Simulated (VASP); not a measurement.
# Shielding tensors and field gradients of Na2Te, part 2 of 3

What are the shielding tensors of Na2Te? The cell is of the fluorite type, one of the forms listed for this formula, which need not be the common one. The start is a cell from a database of measured crystal structures.

VASP 6.6.1, plane waves and PAW; the level of theory is named at each step.

So far. Step 2 (Ground state): The cell has a gap of 1.85 eV on this mesh. Spin-orbit coupling is left out, which can shift or reorder these edges.

The database entry behind the starting cell differs from later determinations by our own check (0.1 to 0.3 % short, probably kX units), so it need not match the best structure at ambient conditions.

## (3) Shielding tensors

This step: chemical shifts by linear response (GIPAW), LDA; plane waves and PAW (Te, Na_pv) (VASP 6.6.1).

LCHIMAG computes the induced currents by linear response. It needs tightly converged orbitals and a cutoff well above the default; LEFG adds the field gradients at no cost.

The input, INCAR:

```
SYSTEM = Na2Te
PREC = Accurate
ENCUT = 370
EDIFF = 1E-09
NELM = 100
ISMEAR = 0
SIGMA = 0.01
LREAL = .FALSE.
ALGO = Normal
GGA = CA
NBANDS = 16
LWAVE = .FALSE.
LCHARG = .FALSE.
KPAR = 2
LCHIMAG = .TRUE.
LEFG = .TRUE.
DQ = 0.001
ICHIBARE = 1
LNMR_SYM_RED = .TRUE.
```

The input, POSCAR:

```
Na2Te
1.0
    0.0000000000      3.6570000000      3.6570000000
    3.6570000000      0.0000000000      3.6570000000
    3.6570000000      3.6570000000      0.0000000000
Te Na
1 2
Direct
    0.0000000000      0.0000000000      0.0000000000
    0.7500000000      0.7500000000      0.7500000000
    0.2500000000      0.2500000000      0.2500000000
```

The input, KPOINTS:

```
Automatic mesh
0
Gamma
10 10 10
0 0 0
```

Potentials, in the order of the species: Te and Na_pv (LDA family, release 64).

The run is started by

```sh
> mpirun -np 2 vasp_std
```

Output:

```text
[banner, memory and clock lines left out]
running    2 mpi-ranks, on    1 nodes
 distrk:  each k-point on    1 cores,    2 groups
 distr:  one band on    1 cores,    1 groups

 POSCAR found type information on POSCAR TeNa
 POSCAR found :  2 types and       3 ions
 LDA part: xc-table for (Slater(with rela. corr.)+CA(PZ))
 , standard interpolation
 POSCAR, INCAR and KPOINTS ok, starting setup
 FFT: planning ... GRIDC
 FFT: planning ... GRID_SOFT
 FFT: planning ... GRID
 WAVECAR not read
 entering main loop
       N       E                     dE             d eps       ncg     rms          rms(c)
DAV:   1     0.117802010518E+03    0.11780E+03   -0.84471E+03  1536   0.905E+02
DAV:   2    -0.356563072169E+01   -0.12137E+03   -0.11901E+03  1704   0.271E+02
DAV:   3    -0.973073418696E+01   -0.61651E+01   -0.61556E+01  1880   0.704E+01
DAV:   4    -0.982034465340E+01   -0.89610E-01   -0.89601E-01  1872   0.908E+00
DAV:   5    -0.982341379171E+01   -0.30691E-02   -0.30691E-02  2096   0.150E+00    0.254E+00
DAV:   6    -0.950771751879E+01    0.31570E+00   -0.46043E-01  1784   0.308E+00    0.156E+00
DAV:   7    -0.945128047494E+01    0.56437E-01   -0.21794E-01  1832   0.172E+00    0.823E-01
DAV:   8    -0.945125839538E+01    0.22080E-04   -0.12035E-02  1576   0.881E-01    0.174E-01
DAV:   9    -0.945084860681E+01    0.40979E-03   -0.11867E-03  1792   0.274E-01    0.672E-02
DAV:  10    -0.945097003825E+01   -0.12143E-03   -0.23765E-04  1640   0.119E-01    0.371E-02
DAV:  11    -0.945096923462E+01    0.80364E-06   -0.11238E-05  1960   0.373E-02    0.163E-02
DAV:  12    -0.945097007355E+01   -0.83893E-06   -0.29291E-06  1624   0.208E-02    0.355E-03
DAV:  13    -0.945096992791E+01    0.14564E-06   -0.47780E-07  1920   0.310E-03    0.122E-03
DAV:  14    -0.945096992780E+01    0.11210E-09   -0.11134E-07  1752   0.123E-03    0.788E-04
DAV:  15    -0.945096992550E+01    0.22937E-08   -0.10431E-08  1848   0.616E-04    0.232E-04
DAV:  16    -0.945096992556E+01   -0.56616E-10   -0.62808E-10  1392   0.149E-04
ion   1
     0.0000000    -0.0000000    -0.0000000    -0.0000000     0.0000000     0.0000000
     0.0000585    -0.0000000    -0.0000000    -0.0000000     0.0000000     0.0000000
     0.0000806    -0.0000000    -0.0000000    -0.0000000     0.0000000     0.0000000
     0.0001110    -0.0000000    -0.0000000    -0.0000000     0.0000000     0.0000000
     0.0001528    -0.0000000    -0.0000000    -0.0000000     0.0000000     0.0000000

     0.0000000    -0.0000000    -0.0000000    -0.0000000     0.0000000     0.0000000
     0.0000585    -0.0000000    -0.0000000    -0.0000000     0.0000000     0.0000000
     0.0000806    -0.0000000    -0.0000000    -0.0000000     0.0000000     0.0000000
     0.0001110    -0.0000000    -0.0000000    -0.0000000     0.0000000     0.0000000
     0.0001528    -0.0000000    -0.0000000    -0.0000000     0.0000000     0.0000000

ion   2
     0.0000000    -0.0000000     0.0000000    -0.0000000     0.0000000    -0.0000000
     0.0000330    -0.0000000     0.0000000    -0.0000000     0.0000000    -0.0000000
     0.0000455    -0.0000000     0.0000000    -0.0000000     0.0000000    -0.0000000
     0.0000627    -0.0000000     0.0000000    -0.0000000     0.0000000    -0.0000000
     0.0000863    -0.0000000     0.0000000    -0.0000000     0.0000000    -0.0000000

     0.0000000    -0.0000000     0.0000000    -0.0000000     0.0000000    -0.0000000
     0.0000330    -0.0000000     0.0000000    -0.0000000     0.0000000    -0.0000000
     0.0000455    -0.0000000     0.0000000    -0.0000000     0.0000000    -0.0000000
     0.0000627    -0.0000000     0.0000000    -0.0000000     0.0000000    -0.0000000
     0.0000863    -0.0000000     0.0000000    -0.0000000     0.0000000    -0.0000000

ion   3
     0.0000000    -0.0000000     0.0000000     0.0000000     0.0000000    -0.0000000
     0.0000330    -0.0000000     0.0000000     0.0000000     0.0000000    -0.0000000
     0.0000455    -0.0000000     0.0000000     0.0000000     0.0000000    -0.0000000
     0.0000627    -0.0000000     0.0000000     0.0000000     0.0000000    -0.0000000
     0.0000863    -0.0000000     0.0000000     0.0000000     0.0000000    -0.0000000

     0.0000000    -0.0000000     0.0000000     0.0000000     0.0000000    -0.0000000
     0.0000330    -0.0000000     0.0000000     0.0000000     0.0000000    -0.0000000
     0.0000455    -0.0000000     0.0000000     0.0000000     0.0000000    -0.0000000
     0.0000627    -0.0000000     0.0000000     0.0000000     0.0000000    -0.0000000
     0.0000863    -0.0000000     0.0000000     0.0000000     0.0000000    -0.0000000

   1 F= -.94509699E+01 E0= -.94509699E+01  d E =-.614995E-23
DAV:   1    -0.288381741454E+03   -0.28838E+03    0.00000E+00     0   0.000E+00
DAV:   2    -0.288381741454E+03    0.00000E+00    0.00000E+00     0   0.000E+00
BDIR= 1  IDIR= 2  IQ= -1
DAV:   1    -0.576761960479E+03   -0.57676E+03   -0.24094E-02  1912   0.889E-01
DAV:   2    -0.576762045314E+03   -0.84835E-04   -0.84835E-04  1544   0.200E-01
DAV:   3    -0.576762047243E+03   -0.19296E-05   -0.19297E-05  2328   0.330E-02
DAV:   4    -0.576762047256E+03   -0.12581E-07   -0.12517E-07  1848   0.232E-03
DAV:   5    -0.576762047257E+03   -0.53376E-09   -0.53685E-09  1840   0.447E-04
       N       E                     dE             d eps       ncg     rms
RMM:   1    -0.590975629772E+02   -0.59098E+02   -0.54910E+02  2543   0.109E+02
RMM:   2    -0.610674105254E+02   -0.19698E+01   -0.67329E+00  2721   0.184E+01
RMM:   3    -0.612050511678E+02   -0.13764E+00   -0.94543E-01  2868   0.744E+00
RMM:   4    -0.612170056418E+02   -0.11954E-01   -0.84802E-02  2925   0.211E+00
RMM:   5    -0.612177062715E+02   -0.70063E-03   -0.20870E-03  2946   0.345E-01
RMM:   6    -0.612177369921E+02   -0.30721E-04   -0.12737E-04  2930   0.806E-02
RMM:   7    -0.612177392676E+02   -0.22755E-05   -0.91334E-06  3001   0.195E-02
RMM:   8    -0.612177394407E+02   -0.17311E-06   -0.45544E-07  2923   0.435E-03
RMM:   9    -0.612177394532E+02   -0.12449E-07   -0.44811E-08  2751   0.123E-03
RMM:  10    -0.612177394542E+02   -0.10645E-08   -0.32368E-09  2547   0.362E-04
RMM:  11    -0.612177394543E+02   -0.81293E-10   -0.32083E-10  2126   0.122E-04
BDIR= 1  IDIR= 2  IQ=  0
DAV:   1    -0.576763492909E+03   -0.57676E+03   -0.29505E-11   920   0.366E-05
DAV:   2    -0.576763492909E+03    0.28649E-10   -0.41032E-12   920   0.187E-05
       N       E                     dE             d eps       ncg     rms
RMM:   1    -0.591214705873E+02   -0.59121E+02   -0.54927E+02  2541   0.109E+02
RMM:   2    -0.610970862129E+02   -0.19756E+01   -0.67430E+00  2698   0.184E+01
RMM:   3    -0.612352779999E+02   -0.13819E+00   -0.94665E-01  2838   0.744E+00
[...]
N       E                     dE             d eps       ncg     rms
RMM:   1    -0.654205508156E+02   -0.65421E+02   -0.57193E+02  2600   0.114E+02
RMM:   2    -0.680716361919E+02   -0.26511E+01   -0.87091E+00  2755   0.194E+01
RMM:   3    -0.682486339018E+02   -0.17700E+00   -0.98330E-01  2925   0.755E+00
RMM:   4    -0.682601488595E+02   -0.11515E-01   -0.66391E-02  2936   0.187E+00
RMM:   5    -0.682608941911E+02   -0.74533E-03   -0.25609E-03  3005   0.375E-01
RMM:   6    -0.682609357304E+02   -0.41539E-04   -0.13463E-04  2951   0.812E-02
RMM:   7    -0.682609389494E+02   -0.32190E-05   -0.13188E-05  3044   0.238E-02
RMM:   8    -0.682609392338E+02   -0.28442E-06   -0.66473E-07  3015   0.527E-03
RMM:   9    -0.682609392545E+02   -0.20676E-07   -0.69776E-08  2905   0.150E-03
RMM:  10    -0.682609392564E+02   -0.18861E-08   -0.50364E-09  2673   0.431E-04
RMM:  11    -0.682609392565E+02   -0.16485E-09   -0.57176E-10  2311   0.143E-04
BDIR= 3  IDIR= 1  IQ=  0
DAV:   1    -0.576763492909E+03   -0.57676E+03   -0.29855E-11   920   0.366E-05
DAV:   2    -0.576763492909E+03   -0.72305E-10   -0.45443E-12   920   0.187E-05
       N       E                     dE             d eps       ncg     rms
RMM:   1    -0.654297666582E+02   -0.65430E+02   -0.57185E+02  2604   0.114E+02
RMM:   2    -0.680801010320E+02   -0.26503E+01   -0.87098E+00  2740   0.194E+01
RMM:   3    -0.682568650405E+02   -0.17676E+00   -0.98308E-01  2903   0.755E+00
RMM:   4    -0.682683417345E+02   -0.11477E-01   -0.66300E-02  2908   0.187E+00
RMM:   5    -0.682690823974E+02   -0.74066E-03   -0.25516E-03  2964   0.375E-01
RMM:   6    -0.682691235016E+02   -0.41104E-04   -0.13371E-04  2913   0.811E-02
RMM:   7    -0.682691266739E+02   -0.31722E-05   -0.13115E-05  3014   0.239E-02
RMM:   8    -0.682691269539E+02   -0.28004E-06   -0.66413E-07  2968   0.529E-03
RMM:   9    -0.682691269742E+02   -0.20310E-07   -0.69329E-08  2865   0.151E-03
RMM:  10    -0.682691269761E+02   -0.18621E-08   -0.50563E-09  2637   0.433E-04
RMM:  11    -0.682691269762E+02   -0.16287E-09   -0.56808E-10  2280   0.144E-04
BDIR= 3  IDIR= 1  IQ=  1
DAV:   1    -0.576769766302E+03   -0.57677E+03   -0.23659E-02  1872   0.889E-01
DAV:   2    -0.576769852282E+03   -0.85980E-04   -0.85980E-04  1544   0.197E-01
DAV:   3    -0.576769854328E+03   -0.20462E-05   -0.20462E-05  2296   0.333E-02
DAV:   4    -0.576769854346E+03   -0.17900E-07   -0.17892E-07  1824   0.289E-03
DAV:   5    -0.576769854347E+03   -0.82298E-09   -0.83108E-09  1920   0.577E-04
       N       E                     dE             d eps       ncg     rms
RMM:   1    -0.654371761153E+02   -0.65437E+02   -0.57177E+02  2605   0.114E+02
RMM:   2    -0.680865098675E+02   -0.26493E+01   -0.87082E+00  2759   0.194E+01
RMM:   3    -0.682630172721E+02   -0.17651E+00   -0.98282E-01  2927   0.755E+00
RMM:   4    -0.682744568911E+02   -0.11440E-01   -0.66201E-02  2932   0.187E+00
RMM:   5    -0.682751948028E+02   -0.73791E-03   -0.25566E-03  3007   0.376E-01
RMM:   6    -0.682752356439E+02   -0.40841E-04   -0.13286E-04  2947   0.807E-02
RMM:   7    -0.682752387382E+02   -0.30943E-05   -0.12625E-05  3039   0.234E-02
RMM:   8    -0.682752390117E+02   -0.27346E-06   -0.65682E-07  3005   0.527E-03
RMM:   9    -0.682752390316E+02   -0.19978E-07   -0.68321E-08  2891   0.151E-03
RMM:  10    -0.682752390335E+02   -0.18338E-08   -0.50046E-09  2665   0.432E-04
RMM:  11    -0.682752390336E+02   -0.16736E-09   -0.57443E-10  2306   0.144E-04
BDIR= 3  IDIR= 2  IQ= -1
DAV:   1    -0.576761960479E+03   -0.57676E+03   -0.24094E-02  1912   0.889E-01
DAV:   2    -0.576762045314E+03   -0.84835E-04   -0.84835E-04  1544   0.200E-01
DAV:   3    -0.576762047244E+03   -0.19297E-05   -0.19297E-05  2328   0.330E-02
DAV:   4    -0.576762047256E+03   -0.12495E-07   -0.12517E-07  1848   0.232E-03
DAV:   5    -0.576762047257E+03   -0.57753E-09   -0.53683E-09  1840   0.447E-04
       N       E                     dE             d eps       ncg     rms
RMM:   1    -0.645562046500E+02   -0.64556E+02   -0.56946E+02  2571   0.114E+02
RMM:   2    -0.671674231440E+02   -0.26112E+01   -0.82661E+00  2711   0.193E+01
RMM:   3    -0.673359647628E+02   -0.16854E+00   -0.99192E-01  2890   0.749E+00
RMM:   4    -0.673473481825E+02   -0.11383E-01   -0.66117E-02  2886   0.185E+00
RMM:   5    -0.673480882772E+02   -0.74009E-03   -0.26564E-03  2965   0.387E-01
RMM:   6    -0.673481298546E+02   -0.41577E-04   -0.13452E-04  2892   0.806E-02
RMM:   7    -0.673481329534E+02   -0.30988E-05   -0.12437E-05  3002   0.234E-02
RMM:   8    -0.673481332325E+02   -0.27906E-06   -0.65859E-07  2945   0.529E-03
RMM:   9    -0.673481332520E+02   -0.19524E-07   -0.67008E-08  2816   0.149E-03
RMM:  10    -0.673481332538E+02   -0.17976E-08   -0.49036E-09  2596   0.426E-04
RMM:  11    -0.673481332540E+02   -0.16432E-09   -0.56016E-10  2223   0.142E-04
BDIR= 3  IDIR= 2  IQ=  0
DAV:   1    -0.576763492909E+03   -0.57676E+03   -0.29517E-11   920   0.366E-05
DAV:   2    -0.576763492909E+03    0.44338E-11   -0.36091E-12   920   0.187E-05
       N       E                     dE             d eps       ncg     rms
RMM:   1    -0.644980700536E+02   -0.64498E+02   -0.56918E+02  2572   0.114E+02
RMM:   2    -0.671022768728E+02   -0.26042E+01   -0.82515E+00  2686   0.193E+01
RMM:   3    -0.672705569489E+02   -0.16828E+00   -0.99182E-01  2867   0.750E+00
RMM:   4    -0.672821075382E+02   -0.11551E-01   -0.68216E-02  2863   0.189E+00
RMM:   5    -0.672828588402E+02   -0.75130E-03   -0.26495E-03  2925   0.387E-01
RMM:   6    -0.672829010406E+02   -0.42200E-04   -0.14018E-04  2873   0.832E-02
RMM:   7    -0.672829042380E+02   -0.31974E-05   -0.13123E-05  2980   0.240E-02
RMM:   8    -0.672829045259E+02   -0.28795E-06   -0.67718E-07  2914   0.537E-03
RMM:   9    -0.672829045459E+02   -0.19949E-07   -0.68457E-08  2792   0.151E-03
RMM:  10    -0.672829045477E+02   -0.18292E-08   -0.49827E-09  2582   0.429E-04
RMM:  11    -0.672829045479E+02   -0.16053E-09   -0.55960E-10  2208   0.142E-04
BDIR= 3  IDIR= 2  IQ=  1
DAV:   1    -0.576765063229E+03   -0.57677E+03   -0.24086E-02  1920   0.889E-01
DAV:   2    -0.576765147973E+03   -0.84744E-04   -0.84744E-04  1536   0.200E-01
DAV:   3    -0.576765149921E+03   -0.19486E-05   -0.19486E-05  2320   0.333E-02
DAV:   4    -0.576765149934E+03   -0.12785E-07   -0.12808E-07  1832   0.234E-03
DAV:   5    -0.576765149935E+03   -0.53819E-09   -0.54632E-09  1880   0.451E-04
       N       E                     dE             d eps       ncg     rms
RMM:   1    -0.644386766370E+02   -0.64439E+02   -0.56889E+02  2567   0.114E+02
RMM:   2    -0.670358023043E+02   -0.25971E+01   -0.82368E+00  2703   0.193E+01
RMM:   3    -0.672038540224E+02   -0.16805E+00   -0.99191E-01  2883   0.751E+00
RMM:   4    -0.672154331920E+02   -0.11579E-01   -0.68454E-02  2893   0.190E+00
RMM:   5    -0.672161877401E+02   -0.75455E-03   -0.26555E-03  2958   0.387E-01
RMM:   6    -0.672162303094E+02   -0.42569E-04   -0.14142E-04  2900   0.835E-02
RMM:   7    -0.672162335429E+02   -0.32335E-05   -0.13175E-05  2998   0.240E-02
RMM:   8    -0.672162338347E+02   -0.29183E-06   -0.68115E-07  2961   0.537E-03
RMM:   9    -0.672162338550E+02   -0.20243E-07   -0.68717E-08  2836   0.150E-03
RMM:  10    -0.672162338568E+02   -0.18456E-08   -0.49552E-09  2605   0.427E-04
RMM:  11    -0.672162338570E+02   -0.16085E-09   -0.55301E-10  2227   0.141E-04
       N       E                     dE             d eps       ncg     rms
RLQ:   1    -0.170408682041E+01   -0.17041E+01   -0.10640E+02  1865   0.108E+02
RLQ:   2    -0.171265794018E+01   -0.85711E-02   -0.19142E-02  2375   0.654E-01
RLQ:   3    -0.171310406159E+01   -0.44612E-03   -0.15226E-03  2657   0.196E-01
RLQ:   4    -0.171313634271E+01   -0.32281E-04   -0.58159E-05  2714   0.414E-02
RLQ:   5    -0.171313812124E+01   -0.17785E-05   -0.52501E-06  2691   0.108E-02
RLQ:   6    -0.171313829873E+01   -0.17749E-06   -0.41806E-07  2550   0.310E-03
RLQ:   7    -0.171313831772E+01   -0.18990E-07   -0.56773E-08  2214   0.922E-04
RLQ:   8    -0.171313831997E+01   -0.22513E-08   -0.45719E-09  1913   0.297E-04
RLQ:   9    -0.171313832020E+01   -0.22586E-09   -0.64940E-10  1575   0.111E-04
```

Elapsed: 7.1 min, on 2 MPI ranks of Intel Xeon Platinum 8375C at 2.90GHz (Ice Lake), shared host; peak memory 0.67 GiB.

(Continued in part 3 of 3.)

[Lines on the potential files, build, host, timing and source positions are cut from VASP's logs without a mark.]

[Logs are printed without paths, hosts, clocks, repeated set-up lines and the standing remarks that a program may print on its own settings, such as how far it seeks lower states.]

[Hosts, paths, dates, database ids (printed as entryN), source tags and the programs' standing remarks are cut or masked in the printed files.]
